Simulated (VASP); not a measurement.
# CdPtC6N6 (Fm-3m) in VASP: single point with PBE

Aim: the single point of CdPtC6N6 with PBE.

All numbers are computed with VASP 6.6.1; they aren't measurements. Logs are shortened: lines on timing, memory, paths and dates and some standing lists are left out, and cuts for length are marked.

### Step 1. The structure

The structure is cubic, space group Fm-3m (No. 225). Conventional cell: a = 10.947 Å, b = 10.947 Å, c = 10.947 Å, α = 90.00°, β = 90.00°, γ = 90.00°. Cd (site symmetry m-3m) has 6 N at 2.35 Å as nearest neighbours. Pt (site symmetry m-3m) has 6 C at 2.04 Å as nearest neighbours. Around C (site symmetry 4mm) lie 1 N at 1.09 Å. N (site symmetry 4mm) is surrounded by 1 C at 1.09 Å.

### Step 2. Single point, PBE

The input, INCAR:

```
PREC = Accurate
ENCUT = 520
EDIFF = 1E-7
ISMEAR = -1
SIGMA = 0.1
LREAL = False
LASPH = True
NELM = 100
ALGO = Fast
ISIF = 2
LWAVE = False
LCHARG = True
GGA = PE
LELF = True
LVHAR = True
NBANDS = 51
```

The input, KPOINTS:

```
Automatic mesh
0
Gamma
  4 4 4
```

The input, POSCAR:

```
CdPtC6N6
1.0
    0.0000000000      5.4737000000      5.4737000000
    5.4737000000      0.0000000000      5.4737000000
    5.4737000000      5.4737000000      0.0000000000
Cd Pt C N
1 1 6 6
Direct
    0.5000000000      0.5000000000      0.5000000000
    0.0000000000      0.0000000000      0.0000000000
    0.1861000000      0.1861000000      0.8139000000
    0.8139000000      0.8139000000      0.1861000000
    0.8139000000      0.1861000000      0.1861000000
    0.1861000000      0.8139000000      0.8139000000
    0.1861000000      0.8139000000      0.1861000000
    0.8139000000      0.1861000000      0.8139000000
    0.2857000000      0.2857000000      0.7143000000
    0.7143000000      0.7143000000      0.2857000000
    0.7143000000      0.2857000000      0.2857000000
    0.2857000000      0.7143000000      0.7143000000
    0.2857000000      0.7143000000      0.2857000000
    0.7143000000      0.2857000000      0.7143000000
```

Potentials or basis: VASP PAW PBE potentials, release 64 (Cd, Pt, C, N).

Launch:

```bash
> cat potpaw_PBE.64/Cd/POTCAR potpaw_PBE.64/Pt/POTCAR potpaw_PBE.64/C/POTCAR potpaw_PBE.64/N/POTCAR > POTCAR
> mpirun -np 1 vasp_std > vasp.out
```

OUTCAR:

```text
PREC = Accurate
   ENCUT = 520
   EDIFF = 1E-7
   ISMEAR = -1
   LREAL = False
   LASPH = True
   NELM = 100
   ISIF = 2
   GGA = PE

 ion  position               nearest neighbor table
   1  0.500  0.500  0.500-   9 2.35  10 2.35  11 2.35  12 2.35  13 2.35  14 2.35
   2  0.000  0.000  0.000-   3 2.04   4 2.04   5 2.04   6 2.04   7 2.04   8 2.04
   3  0.186  0.186  0.814-   9 1.09   2 2.04
   4  0.814  0.814  0.186-  10 1.09   2 2.04
   5  0.814  0.186  0.186-  11 1.09   2 2.04
   6  0.186  0.814  0.814-  12 1.09   2 2.04
   7  0.186  0.814  0.186-  13 1.09   2 2.04
   8  0.814  0.186  0.814-  14 1.09   2 2.04
   9  0.286  0.286  0.714-   3 1.09   1 2.35
  10  0.714  0.714  0.286-   4 1.09   1 2.35
  11  0.714  0.286  0.286-   5 1.09   1 2.35
  12  0.286  0.714  0.714-   6 1.09   1 2.35
  13  0.286  0.714  0.286-   7 1.09   1 2.35
  14  0.714  0.286  0.714-   8 1.09   1 2.35

  LATTYP: Found a face centered cubic cell.
 ALAT       =    10.9474000000

  Lattice vectors:

 A1 = (   0.0000000000,   5.4737000000,   5.4737000000)
 A2 = (   5.4737000000,   0.0000000000,   5.4737000000)
 A3 = (   5.4737000000,   5.4737000000,   0.0000000000)

Analysis of symmetry for initial positions (statically):
=====================================================================
 Subroutine PRICEL returns:
 Original cell was already a primitive cell.

 Routine SETGRP: Setting up the symmetry group for a
 face centered cubic supercell.

 Subroutine GETGRP returns: Found 48 space group operations
 (whereof 48 operations were pure point group operations)
 out of a pool of 48 trial point group operations.

The static configuration has the point symmetry O_h .

Analysis of symmetry for dynamics (positions and initial velocities):
=====================================================================
 Subroutine PRICEL returns:
 Original cell was already a primitive cell.

 Routine SETGRP: Setting up the symmetry group for a
 face centered cubic supercell.

 Subroutine GETGRP returns: Found 48 space group operations
 (whereof 48 operations were pure point group operations)
 out of a pool of 48 trial point group operations.

The dynamic configuration has the point symmetry O_h .

 Subroutine INISYM returns: Found 48 space group operations
 (whereof 48 operations are pure point group operations),
 and found     1 'primitive' translations

----------------------------------------------------------------------------------------

                                     Primitive cell

  volume of cell :     327.9993

  direct lattice vectors                    reciprocal lattice vectors
     0.000000000  5.473700000  5.473700000    -0.091345890  0.091345890  0.091345890
     5.473700000  0.000000000  5.473700000     0.091345890 -0.091345890  0.091345890
     5.473700000  5.473700000  0.000000000     0.091345890  0.091345890 -0.091345890

  length of vectors
     7.740980776  7.740980776  7.740980776     0.158215723  0.158215723  0.158215723

  position of ions in fractional coordinates (direct lattice)
     0.500000000  0.500000000  0.500000000
     0.000000000  0.000000000  0.000000000
     0.186100000  0.186100000  0.813900000
     0.813900000  0.813900000  0.186100000
     0.813900000  0.186100000  0.186100000
     0.186100000  0.813900000  0.813900000
     0.186100000  0.813900000  0.186100000
     0.813900000  0.186100000  0.813900000
     0.285700000  0.285700000  0.714300000
     0.714300000  0.714300000  0.285700000
     0.714300000  0.285700000  0.285700000
     0.285700000  0.714300000  0.714300000
     0.285700000  0.714300000  0.285700000
     0.714300000  0.285700000  0.714300000

  ion indices of the primitive-cell ions
   primitive index   ion index
                 1           1
                 2           2
                 3           3
                 4           4
                 5           5
                 6           6
                 7           7
                 8           8
                 9           9
                10          10
                11          11
                12          12
                13          13
                14          14

----------------------------------------------------------------------------------------

 KPOINTS: Automatic mesh

Automatic generation of k-mesh.
 Grid dimensions read from file:
 generate k-points for:    4    4    4

 Generating k-lattice:

  Cartesian coordinates                     Fractional coordinates (reciprocal lattice)
    -0.022836473  0.022836473  0.022836473     0.250000000  0.000000000  0.000000000
     0.022836473 -0.022836473  0.022836473     0.000000000  0.250000000  0.000000000
     0.022836473  0.022836473 -0.022836473     0.000000000  0.000000000  0.250000000

  Length of vectors
     0.039553931  0.039553931  0.039553931

  Shift w.r.t. Gamma in fractional coordinates (k-lattice)
     0.000000000  0.000000000  0.000000000

 Subroutine IBZKPT returns following result:
 ===========================================

 Found      8 irreducible k-points:

 Following reciprocal coordinates:
            Coordinates               Weight
  0.000000  0.000000  0.000000      1.000000
  0.250000  0.000000  0.000000      8.000000
  0.500000  0.000000  0.000000      4.000000
  0.250000  0.250000  0.000000      6.000000
  0.500000  0.250000  0.000000     24.000000
 -0.250000  0.250000  0.000000     12.000000
  0.500000  0.500000  0.000000      3.000000
 -0.250000  0.500000  0.250000      6.000000
   k-points           NKPTS =      8   k-points in BZ     NKDIM =      8   number of bands    NBANDS=     51
   number of dos      NEDOS =    301   number of ions     NIONS =     14
   total plane-waves  NPLWV = 216000
   dimension x,y,z NGX =    60 NGY =   60 NGZ =   60
   dimension x,y,z NGXF=   120 NGYF=  120 NGZF=  120
   ions per type =               1   1   6   6
   NGX,Y,Z   is equivalent  to a cutoff of  12.89, 12.89, 12.89 a.u.
   NGXF,Y,Z  is equivalent  to a cutoff of  25.77, 25.77, 25.77 a.u.
 SYSTEM =  unknown system
   PREC   = accura    normal or accurate (medium, high low for compatibility)
   ISTART =      0    job   : 0-new  1-cont  2-samecut
   ICHARG =      2    charge: 1-file 2-atom 10-const
   ISPIN  =      1    spin polarized calculation?
   LNONCOLLINEAR =      F non collinear calculations
   LSORBIT =      F    spin-orbit coupling
   LASPH  =      T    aspherical Exc in radial PAW
   ENCUT  =  520.0 eV  38.22 Ry    6.18 a.u.  14.39 14.39 14.39*2*pi/ulx,y,z
   NELM   =    100;   NELMIN=  2; NELMDL= -5     # of ELM steps
   EDIFF  = 0.1E-06   stopping-criterion for ELM
   LREAL  =      F    real-space projection
   EDIFFG = 0.1E-05   stopping-criterion for IOM
   NSW    =      0    number of steps for IOM
   IBRION =     -1    ionic relax: 0-MD 1-quasi-New 2-CG
   NFREE  =      0    steps in history (QN), initial steepest desc. (CG)
   ISIF   =      2    stress and relaxation
   ISYM   =      2    0-nonsym 1-usesym 2-fastsym
   POTIM  = 0.5000    time-step for ionic-motion
   TEBEG  =    0.0;   TEEND  =   0.0 temperature during run
   PSTRESS=    0.0 pullay stress
   NELECT =      76.0000    total number of electrons
   NUPDOWN=      -1.0000    fix difference up-down
   EMIN   =  10.00;   EMAX   =-10.00  energy-range for DOS
   EFERMI =   0.00;   METHOD = LEGACY
   ISMEAR =    -1;   SIGMA  =   0.10  broadening in eV -4-tet -1-fermi 0-gaus
   EFERMI_NEDOS =   21; number of points for ismear=-14 and -15
   IALGO  =     68    algorithm
   IMIX   =      4    mixing-type and parameters
     AMIX     =   0.40;   BMIX     =  1.00
     AMIX_MAG =   1.60;   BMIX_MAG =  1.00
  volume/ion in A,a.u.               =      23.43       158.10
  Fermi-wavevector in a.u.,A,eV,Ry     =   1.005515  1.900147 13.756301  1.011060
  Thomas-Fermi vector in A             =   2.138199
   LORBIT       =      0    0 simple, 1 ext, 2 COOP (PROOUT), +10 PAW based schemes
   GGA     = PE    functional components
   LHFCALC =     F    Hartree Fock is set to
   AEXX    =    0.0000 exact exchange contribution
   IVDW    =     0    specifies the selected vdW correction
   LEPSILON=     F    determine dielectric tensor
   LRPA    =     F    only Hartree local field effects (RPA)
 non-spin polarized calculation
 RMM-DIIS sequential band-by-band and
  energy-cutoff  :      520.00
  volume of cell :      328.00
 maximum number of plane-waves:      8904
 NGX is ok and might be reduce to    60
   NGX = 29   NGY = 29   NGZ = 29

 number of electron      76.0000002 magnetization

 Free energy of the ion-electron system (eV)
  ---------------------------------------------------
  ext. energy  EPLUGINS =         0.00000000
  ---------------------------------------------------
  free energy    TOTEN  =      -105.30034140 eV

  energy without entropy =     -105.30034140  energy(sigma->0) =     -105.30034140

 E-fermi :  -1.8628     XC(G=0):  -6.4103

 val. band max:       -4.2202323739   @ k =   0.5000   0.0000   0.0000
 cond. band min:       1.1678361379   @ k =   0.5000   0.5000   0.0000
 fundamental gap:      5.3880685118
 Fermi energy:        -1.8627631028

 k-point     1 :       0.0000    0.0000    0.0000
  band No.  band energies     occupation
      1     -20.0568      2.00000
      2     -19.9337      2.00000
      3     -19.9337      2.00000
      4     -19.9337      2.00000
      5     -19.9084      2.00000
      6     -19.9084      2.00000
[... 42 lines left out ...]
     49       3.9708      0.00000
     50       3.9708      0.00000

 k-point     2 :       0.2500    0.0000    0.0000
  band No.  band energies     occupation
      1     -20.0404      2.00000
      2     -19.9509      2.00000
      3     -19.9302      2.00000
      4     -19.9302      2.00000
      5     -19.9122      2.00000
      6     -19.9122      2.00000
[... 42 lines left out ...]
     49       3.9337      0.00000
     50       4.1075      0.00000

 k-point     3 :       0.5000    0.0000    0.0000
  band No.  band energies     occupation
      1     -20.0110      2.00000
      2     -19.9810      2.00000
      3     -19.9232      2.00000
      4     -19.9232      2.00000
      5     -19.9192      2.00000
      6     -19.9192      2.00000
[... 42 lines left out ...]
     49       4.0224      0.00000
     50       4.2908      0.00000

 k-point     4 :       0.2500    0.2500    0.0000
  band No.  band energies     occupation
      1     -20.0368      2.00000
      2     -19.9447      2.00000
      3     -19.9341      2.00000
      4     -19.9341      2.00000
      5     -19.9186      2.00000
      6     -19.9083      2.00000
[... 42 lines left out ...]
     49       3.9895      0.00000
     50       4.0057      0.00000

 k-point     5 :       0.5000    0.2500    0.0000
  band No.  band energies     occupation
      1     -20.0123      2.00000
      2     -19.9692      2.00000
      3     -19.9306      2.00000
      4     -19.9294      2.00000
      5     -19.9238      2.00000
      6     -19.9119      2.00000
[... 42 lines left out ...]
     49       4.0944      0.00000
     50       4.1656      0.00000

 k-point     6 :      -0.2500    0.2500    0.0000
  band No.  band energies     occupation
      1     -20.0190      2.00000
      2     -19.9668      2.00000
      3     -19.9343      2.00000
      4     -19.9233      2.00000
      5     -19.9192      2.00000
      6     -19.9143      2.00000
[... 42 lines left out ...]
     49       4.0586      0.00000
     50       4.7562      0.00000

 k-point     7 :       0.5000    0.5000    0.0000
  band No.  band energies     occupation
      1     -20.0126      2.00000
      2     -19.9534      2.00000
      3     -19.9351      2.00000
      4     -19.9344      2.00000
      5     -19.9344      2.00000
      6     -19.9083      2.00000
[... 42 lines left out ...]
     49       4.0594      0.00000
     50       4.2080      0.00000

 k-point     8 :      -0.2500    0.5000    0.2500
  band No.  band energies     occupation
      1     -20.0039      2.00000
      2     -19.9718      2.00000
      3     -19.9346      2.00000
      4     -19.9346      2.00000
      5     -19.9172      2.00000
      6     -19.9151      2.00000
[... 42 lines left out ...]
     49       3.9569      0.00000
     50       4.5573      0.00000
 [bands above 50 left out]

------------------------ aborting loop because EDIFF is reached ----------------------------------------

  FORCE on cell =-STRESS in cart. coord.  units (eV):
  Direction    XX          YY          ZZ          XY          YZ          ZX
  --------------------------------------------------------------------------------------
  -------------------------------------------------------------------------------------
  Total       22.2725604     22.2725604     22.2725604      0.0000000      0.0000000     -0.0000000
  in kB      108.7947051    108.7947051    108.7947051      0.0000000      0.0000000     -0.0000000
  external PRESSURE =     108.7947051 kB  Pullay stress =       0.0000000 kB

 VOLUME and BASIS-vectors are now :
 -----------------------------------------------------------------------------
  energy-cutoff  :      520.00
  volume of cell :      328.00
      direct lattice vectors                 reciprocal lattice vectors
     0.000000000  5.473700000  5.473700000    -0.091345890  0.091345890  0.091345890
     5.473700000  0.000000000  5.473700000     0.091345890 -0.091345890  0.091345890
     5.473700000  5.473700000  0.000000000     0.091345890  0.091345890 -0.091345890

 POSITION                                       TOTAL-FORCE (eV/Angst)
 -----------------------------------------------------------------------------------
      5.47370      5.47370      5.47370        -0.000000     -0.000000     -0.000000
      0.00000      0.00000      0.00000         0.000000     -0.000000     -0.000000
      5.47370      5.47370      2.03731         0.000000      0.000000    -11.303425
      5.47370      5.47370      8.91009         0.000000      0.000000     11.303425
      2.03731      5.47370      5.47370       -11.303425      0.000000      0.000000
      8.91009      5.47370      5.47370        11.303425      0.000000      0.000000
      5.47370      2.03731      5.47370         0.000000    -11.303425      0.000000
      5.47370      8.91009      5.47370         0.000000     11.303425      0.000000
      5.47370      5.47370      3.12767         0.000000      0.000000     10.836672
      5.47370      5.47370      7.81973         0.000000      0.000000    -10.836672
      3.12767      5.47370      5.47370        10.836672      0.000000      0.000000
      7.81973      5.47370      5.47370       -10.836672      0.000000      0.000000
      5.47370      3.12767      5.47370         0.000000     10.836672      0.000000
      5.47370      7.81973      5.47370         0.000000    -10.836672      0.000000
 -----------------------------------------------------------------------------------
    total drift:                                0.000000      0.000000      0.000000

  FREE ENERGIE OF THE ION-ELECTRON SYSTEM (eV)
  ---------------------------------------------------
  free  energy   TOTEN  =      -105.3003413961 eV

  energy  without entropy=     -105.3003413960  energy(sigma->0) =     -105.30034140
```

It took 3.4 min on 1 thread of Intel Xeon Platinum 8559C (Emerald Rapids), shared host; peak memory 0.57 GiB.

What came out:

```
Free energy            : -105.3003 eV
Pressure               : 10.9 GPa
Largest force          : 11.303 eV/Å
Band gap on the k mesh : 5.39 eV, indirect (least direct gap 5.56 eV)
```

Forces in eV/Å, atoms in the order of the input:
```
Cd    0.000   0.000   0.000
Pt    0.000   0.000   0.000
C     0.000   0.000 -11.303
C     0.000   0.000  11.303
C   -11.303   0.000   0.000
C    11.303   0.000   0.000
C     0.000 -11.303   0.000
C     0.000  11.303   0.000
N     0.000   0.000  10.837
N     0.000   0.000 -10.837
N    10.837   0.000   0.000
N   -10.837   0.000   0.000
N     0.000  10.837   0.000
N     0.000 -10.837   0.000
```

Levels at points of the mesh, in eV from the valence-band top:
```csv
k point,band 36,band 37,band 38,band 39,band 40,band 41
"(0.00, 0.00, 0.00)",-0.65,-0.49,-0.49,5.64,5.64,7.21
"(0.50, 0.00, 0.00)",-0.55,0.00,0.00,5.56,5.56,7.14
"(0.50, 0.50, 0.00)",-0.43,-0.43,-0.37,5.39,5.67,7.14
```

Caveat: the standard files for N, O and F lose accuracy on very short bonds; spin-orbit coupling is left out, which moves the levels of the heavy elements; forces of over 1 eV/Å show positions far from the minimum, so gaps and moduli don't describe the material at rest. A k mesh can miss the band edges.
